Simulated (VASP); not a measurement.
# ScGa3 (Pm-3m) in VASP: further runs, part 2 of 2

VASP 6.6.1. Earlier steps stand in the parts before.

### 3 Single point, PBEsol

This run uses another cell than the first one, of 16.25 Å³/atom, 1.029 times its volume.

Input file INCAR:

```
ALGO = Normal
EDIFF = 1E-7
ENCUT = 520
GGA = PS
ISIF = 2
ISMEAR = -1
LASPH = T
LCHARG = T
LELF = T
LREAL = F
LVHAR = T
LWAVE = F
NBANDS = 33
NELM = 100
PREC = Accurate
SIGMA = 0.05
```

Input file KPOINTS:

```
k-points
0
Gamma
  6 6 6
```

Input file POSCAR:

```
ScGa3
1.0
    4.0208660114      0.0000000000      0.0000000000
    0.0000000000      4.0208660114      0.0000000000
    0.0000000000      0.0000000000      4.0208660114
Sc Ga
1 3
Direct
    0.0000000000      0.0000000000      0.0000000000
    0.0000000000      0.5000000000      0.5000000000
    0.5000000000      0.0000000000      0.5000000000
    0.5000000000      0.5000000000      0.0000000000
```

Potentials or basis: VASP PAW PBE potentials, release 64 (Sc_sv, Ga_d).

Run with:

```
$ cat potpaw_PBE.64/Sc_sv/POTCAR potpaw_PBE.64/Ga_d/POTCAR > POTCAR
$ mpirun -np 1 vasp_std > vasp.out
```

OUTCAR:

```text
EDIFF = 1E-7
   ENCUT = 520
   GGA = PS
   ISIF = 2
   ISMEAR = -1
   LASPH = T
   LREAL = F
   NELM = 100
   PREC = Accurate

 ion  position               nearest neighbor table
   1  0.000  0.000  0.000-   2 2.84   3 2.84   4 2.84   2 2.84   3 2.84   2 2.84   4 2.84   2 2.84
                             3 2.84   4 2.84   3 2.84   4 2.84
   2  0.000  0.500  0.500-   1 2.84   3 2.84   4 2.84   1 2.84   4 2.84   1 2.84   3 2.84   1 2.84
                             3 2.84   4 2.84   4 2.84   3 2.84
   3  0.500  0.000  0.500-   1 2.84   2 2.84   4 2.84   1 2.84   4 2.84   2 2.84   4 2.84   4 2.84
                             1 2.84   2 2.84   1 2.84   2 2.84
   4  0.500  0.500  0.000-   1 2.84   2 2.84   3 2.84   2 2.84   3 2.84   1 2.84   3 2.84   3 2.84
                             1 2.84   2 2.84   2 2.84   1 2.84

  LATTYP: Found a simple cubic cell.
 ALAT       =     4.0208660114

  Lattice vectors:

 A1 = (   4.0208660114,   0.0000000000,   0.0000000000)
 A2 = (   0.0000000000,   4.0208660114,   0.0000000000)
 A3 = (   0.0000000000,   0.0000000000,   4.0208660114)

Analysis of symmetry for initial positions (statically):
=====================================================================
 Subroutine PRICEL returns:
 Original cell was already a primitive cell.

 Routine SETGRP: Setting up the symmetry group for a
 simple cubic supercell.

 Subroutine GETGRP returns: Found 48 space group operations
 (whereof 48 operations were pure point group operations)
 out of a pool of 48 trial point group operations.

The static configuration has the point symmetry O_h .

Analysis of symmetry for dynamics (positions and initial velocities):
=====================================================================
 Subroutine PRICEL returns:
 Original cell was already a primitive cell.

 Routine SETGRP: Setting up the symmetry group for a
 simple cubic supercell.

 Subroutine GETGRP returns: Found 48 space group operations
 (whereof 48 operations were pure point group operations)
 out of a pool of 48 trial point group operations.

The dynamic configuration has the point symmetry O_h .

 Subroutine INISYM returns: Found 48 space group operations
 (whereof 48 operations are pure point group operations),
 and found     1 'primitive' translations

----------------------------------------------------------------------------------------

                                     Primitive cell

  volume of cell :      65.0068

  direct lattice vectors                    reciprocal lattice vectors
     4.020866011  0.000000000  0.000000000     0.248702642  0.000000000  0.000000000
     0.000000000  4.020866011  0.000000000     0.000000000  0.248702642  0.000000000
     0.000000000  0.000000000  4.020866011     0.000000000  0.000000000  0.248702642

  length of vectors
     4.020866011  4.020866011  4.020866011     0.248702642  0.248702642  0.248702642

  position of ions in fractional coordinates (direct lattice)
     0.000000000  0.000000000  0.000000000
     0.000000000  0.500000000  0.500000000
     0.500000000  0.000000000  0.500000000
     0.500000000  0.500000000  0.000000000

  ion indices of the primitive-cell ions
   primitive index   ion index
[... 25 lines left out ...]

 Subroutine IBZKPT returns following result:
 ===========================================

 Found     20 irreducible k-points:

 Following reciprocal coordinates:
            Coordinates               Weight
  0.000000  0.000000  0.000000      1.000000
  0.166667  0.000000  0.000000      6.000000
  0.333333  0.000000  0.000000      6.000000
  0.500000  0.000000  0.000000      3.000000
  0.166667  0.166667  0.000000     12.000000
  0.333333  0.166667  0.000000     24.000000
[... 12 lines left out ...]
  0.500000  0.500000  0.333333      6.000000
  0.500000  0.500000  0.500000      1.000000
   k-points           NKPTS =     20   k-points in BZ     NKDIM =     20   number of bands    NBANDS=     33
   number of dos      NEDOS =    301   number of ions     NIONS =      4
   total plane-waves  NPLWV =  27000
   dimension x,y,z NGX =    30 NGY =   30 NGZ =   30
   dimension x,y,z NGXF=    60 NGYF=   60 NGZF=   60
   ions per type =               1   3
   NGX,Y,Z   is equivalent  to a cutoff of  12.40, 12.40, 12.40 a.u.
   NGXF,Y,Z  is equivalent  to a cutoff of  24.81, 24.81, 24.81 a.u.
 SYSTEM =  unknown system
   PREC   = accura    normal or accurate (medium, high low for compatibility)
   ISTART =      0    job   : 0-new  1-cont  2-samecut
   ICHARG =      2    charge: 1-file 2-atom 10-const
   ISPIN  =      1    spin polarized calculation?
   LNONCOLLINEAR =      F non collinear calculations
   LSORBIT =      F    spin-orbit coupling
   LASPH  =      T    aspherical Exc in radial PAW
   ENCUT  =  520.0 eV  38.22 Ry    6.18 a.u.   7.48  7.48  7.48*2*pi/ulx,y,z
   NELM   =    100;   NELMIN=  2; NELMDL= -5     # of ELM steps
   EDIFF  = 0.1E-06   stopping-criterion for ELM
   LREAL  =      F    real-space projection
   EDIFFG = 0.1E-05   stopping-criterion for IOM
   NSW    =      0    number of steps for IOM
   IBRION =     -1    ionic relax: 0-MD 1-quasi-New 2-CG
   NFREE  =      0    steps in history (QN), initial steepest desc. (CG)
   ISIF   =      2    stress and relaxation
   ISYM   =      2    0-nonsym 1-usesym 2-fastsym
   POTIM  = 0.5000    time-step for ionic-motion
   TEBEG  =    0.0;   TEEND  =   0.0 temperature during run
   PSTRESS=    0.0 pullay stress
   NELECT =      50.0000    total number of electrons
   NUPDOWN=      -1.0000    fix difference up-down
   EMIN   =  10.00;   EMAX   =-10.00  energy-range for DOS
   EFERMI =   0.00;   METHOD = LEGACY
   ISMEAR =    -1;   SIGMA  =   0.05  broadening in eV -4-tet -1-fermi 0-gaus
   EFERMI_NEDOS =   21; number of points for ismear=-14 and -15
   IALGO  =     38    algorithm
   IMIX   =      4    mixing-type and parameters
     AMIX     =   0.40;   BMIX     =  1.00
     AMIX_MAG =   1.60;   BMIX_MAG =  1.00
  volume/ion in A,a.u.               =      16.25       109.67
  Fermi-wavevector in a.u.,A,eV,Ry     =   1.499956  2.834506 30.611319  2.249868
  Thomas-Fermi vector in A             =   2.611519
   LORBIT       =      0    0 simple, 1 ext, 2 COOP (PROOUT), +10 PAW based schemes
   GGA     = PS    functional components
   LHFCALC =     F    Hartree Fock is set to
   AEXX    =    0.0000 exact exchange contribution
   IVDW    =     0    specifies the selected vdW correction
   LEPSILON=     F    determine dielectric tensor
   LRPA    =     F    only Hartree local field effects (RPA)
 non-spin polarized calculation
  energy-cutoff  :      520.00
  volume of cell :       65.01
 maximum number of plane-waves:      1775
 NGX is ok and might be reduce to    30
   NGX = 15   NGY = 15   NGZ = 15

 number of electron      50.0000019 magnetization

 Free energy of the ion-electron system (eV)
  ---------------------------------------------------
  ext. energy  EPLUGINS =         0.00000000
  ---------------------------------------------------
  free energy    TOTEN  =       -18.88705712 eV

  energy without entropy =      -18.87989061  energy(sigma->0) =      -18.88347386

 E-fermi :   6.8327     XC(G=0): -11.9068

 val. band max:        6.7413157805   @ k =   0.3333   0.3333   0.0000
 cond. band min:       7.0210210222   @ k =   0.5000   0.3333   0.1667
 fundamental gap:      0.2797052416
 Fermi energy:         6.8326802080

 k-point     1 :       0.0000    0.0000    0.0000
  band No.  band energies     occupation
      1     -42.1021      2.00000
      2     -20.8938      2.00000
      3     -20.8938      2.00000
      4     -20.8938      2.00000
      5      -8.3782      2.00000
      6      -8.3430      2.00000
[... 709 lines left out ...]
     32      10.7683      0.00000
     33      17.8007      0.00000

------------------------ aborting loop because EDIFF is reached ----------------------------------------

  FORCE on cell =-STRESS in cart. coord.  units (eV):
  Direction    XX          YY          ZZ          XY          YZ          ZX
  --------------------------------------------------------------------------------------
  -------------------------------------------------------------------------------------
  Total        0.9050363      0.9050363      0.9050363     -0.0000000      0.0000000     -0.0000000
  in kB       22.3057997     22.3057997     22.3057997     -0.0000000      0.0000000     -0.0000000
  external PRESSURE =      22.3057997 kB  Pullay stress =       0.0000000 kB

 VOLUME and BASIS-vectors are now :
 -----------------------------------------------------------------------------
  energy-cutoff  :      520.00
  volume of cell :       65.01
      direct lattice vectors                 reciprocal lattice vectors
     4.020866011  0.000000000  0.000000000     0.248702642  0.000000000  0.000000000
     0.000000000  4.020866011  0.000000000     0.000000000  0.248702642  0.000000000
     0.000000000  0.000000000  4.020866011     0.000000000  0.000000000  0.248702642

 POSITION                                       TOTAL-FORCE (eV/Angst)
 -----------------------------------------------------------------------------------
      0.00000      0.00000      0.00000         0.000000      0.000000      0.000000
      0.00000      2.01043      2.01043         0.000000      0.000000      0.000000
      2.01043      0.00000      2.01043         0.000000      0.000000      0.000000
      2.01043      2.01043      0.00000         0.000000      0.000000      0.000000
 -----------------------------------------------------------------------------------
    total drift:                                0.000000      0.000000     -0.000000

  FREE ENERGIE OF THE ION-ELECTRON SYSTEM (eV)
  ---------------------------------------------------
  free  energy   TOTEN  =       -18.8870571157 eV

  energy  without entropy=      -18.8798906078  energy(sigma->0) =      -18.88347386
```

OSZICAR:

```text
N       E                     dE             d eps       ncg     rms          rms(c)
DAV:   1     0.408059782423E+03    0.40806E+03   -0.22971E+04  1360   0.269E+03
DAV:   2     0.269814720051E+02   -0.38108E+03   -0.37067E+03  1320   0.596E+02
DAV:   3    -0.186002871945E+02   -0.45582E+02   -0.44602E+02  1547   0.175E+02
DAV:   4    -0.199914550574E+02   -0.13912E+01   -0.13786E+01  1668   0.337E+01
DAV:   5    -0.200298660444E+02   -0.38411E-01   -0.38382E-01  1727   0.576E+00    0.929E+00
DAV:   6    -0.189915498906E+02    0.10383E+01   -0.29524E+00  1706   0.153E+01    0.310E+00
DAV:   7    -0.189112229653E+02    0.80327E-01   -0.15835E-01  1564   0.381E+00    0.164E+00
DAV:   8    -0.188876328576E+02    0.23590E-01   -0.49271E-02  1732   0.152E+00    0.183E-01
DAV:   9    -0.188871132318E+02    0.51963E-03   -0.67273E-03  1532   0.918E-01    0.646E-02
DAV:  10    -0.188870702414E+02    0.42990E-04   -0.55534E-04  1670   0.262E-01    0.336E-02
DAV:  11    -0.188870558053E+02    0.14436E-04   -0.15246E-04  1660   0.143E-01    0.637E-03
DAV:  12    -0.188870570371E+02   -0.12318E-05   -0.14976E-05  1815   0.328E-02    0.187E-03
DAV:  13    -0.188870571069E+02   -0.69790E-07   -0.15486E-06  1715   0.108E-02    0.232E-03
DAV:  14    -0.188870571157E+02   -0.88239E-08   -0.35060E-07  1489   0.639E-03
   1 F= -.18887057E+02 E0= -.18883474E+02  d E =-.716651E-02
```

Wall time 69 s (1 thread of AMD EPYC 7R13, shared host); peak memory 0.16 GiB.

What came out:

- Free energy: -18.8871 eV
- Pressure: 2.2 GPa
- Band gap on the k mesh: zero (band 25 reaches 7.33 eV, above the bottom of band 26 at 3.63 eV)

Caveat: the PAW data sets were made with another functional, which shifts forces and pressure a little.

### 4 Single point, PBEsol

This run uses another cell than the first one, of 17.63 Å³/atom, 1.116 times its volume.

Input file INCAR:

```
SYSTEM = ScGa3
PREC     = Accurate       ! precision mode
ENCUT    = 520            ! plane-wave cutoff, eV
EDIFF    = 1E-7           ! SCF threshold, eV
ISMEAR   = -1             ! smearing method
SIGMA    = 0.05           ! smearing width, eV
LREAL    = .FALSE.        ! projectors in reciprocal space
LASPH    = .TRUE.         ! aspherical terms in the spheres
NELM     = 100            ! most SCF steps
ALGO     = Normal         ! electronic algorithm
ISIF     = 2              ! what is computed and relaxed
LWAVE    = .FALSE.        ! write WAVECAR
LCHARG   = .FALSE.        ! write CHGCAR
GGA      = PS             ! functional
NBANDS   = 33             ! bands
```

Input file KPOINTS:

```
Automatic mesh
0
G
  6 6 6
  0 0 0
```

Input file POSCAR:

```
ScGa3
1.0
    4.1310811543      0.0000000000      0.0000000000
    0.0000000000      4.1310811543      0.0000000000
    0.0000000000      0.0000000000      4.1310811543
Sc Ga
1 3
Direct
    0.0000000000      0.0000000000      0.0000000000
    0.0000000000      0.5000000000      0.5000000000
    0.5000000000      0.0000000000      0.5000000000
    0.5000000000      0.5000000000      0.0000000000
```

Run with:

```
$ cat potpaw_PBE.64/Sc_sv/POTCAR potpaw_PBE.64/Ga_d/POTCAR > POTCAR
$ mpirun -np 1 vasp_std > vasp.out
```

Run time: 64 s. Hardware: 1 thread of AMD EPYC 7R13, shared host; peak memory 0.16 GiB.

Results (log left out):

| Item | Value |
| --- | --- |
| Free energy | -18.8453 eV |
| Pressure | -4.2 GPa |
| Band gap on the k mesh | zero (band 25 reaches 6.34 eV, above the bottom of band 26 at 3.06 eV) |

Levels at points of the mesh, in eV from the Fermi level:
```
           k point  band 22  band 23  band 24  band 25  band 26  band 27  band 28  band 29
(0.00, 0.00, 0.00)    -3.19    -1.93    -1.93    -1.93     1.67     1.67     1.67     2.93
(0.50, 0.00, 0.00)    -1.62    -1.62    -1.37    -1.16     1.41     1.41     1.77     1.80
(0.50, 0.50, 0.00)    -6.44    -4.30    -0.43    -0.43     1.31     1.97     2.17     2.20
(0.50, 0.50, 0.50)    -5.63    -4.41    -3.02    -3.02    -3.02     2.16     2.43     2.43
```

Caveat: the PAW data sets were made with another functional, which shifts forces and pressure a little.

### 5 Overview

| cell | gap on the mesh (eV) | pressure (GPa) |
| --- | --- | --- |
| a = 3.983 Å, 4 atoms | none | 5.1 |
| a = 4.021 Å, 4 atoms | none | 2.2 |
| a = 4.131 Å, 4 atoms | none | -4.2 |

Alike in all rows: task single point; level PBEsol; potentials or basis VASP PAW PBE potentials, release 64 (Sc_sv, Ga_d); no spin polarisation; k mesh 6 × 6 × 6; cutoff (eV) 520; smearing fermi-dirac 0.05 eV.

Caveats: the PAW data sets were made with another functional, which shifts forces and pressure a little.

Absolute energies hang on the potentials; compare differences alone.
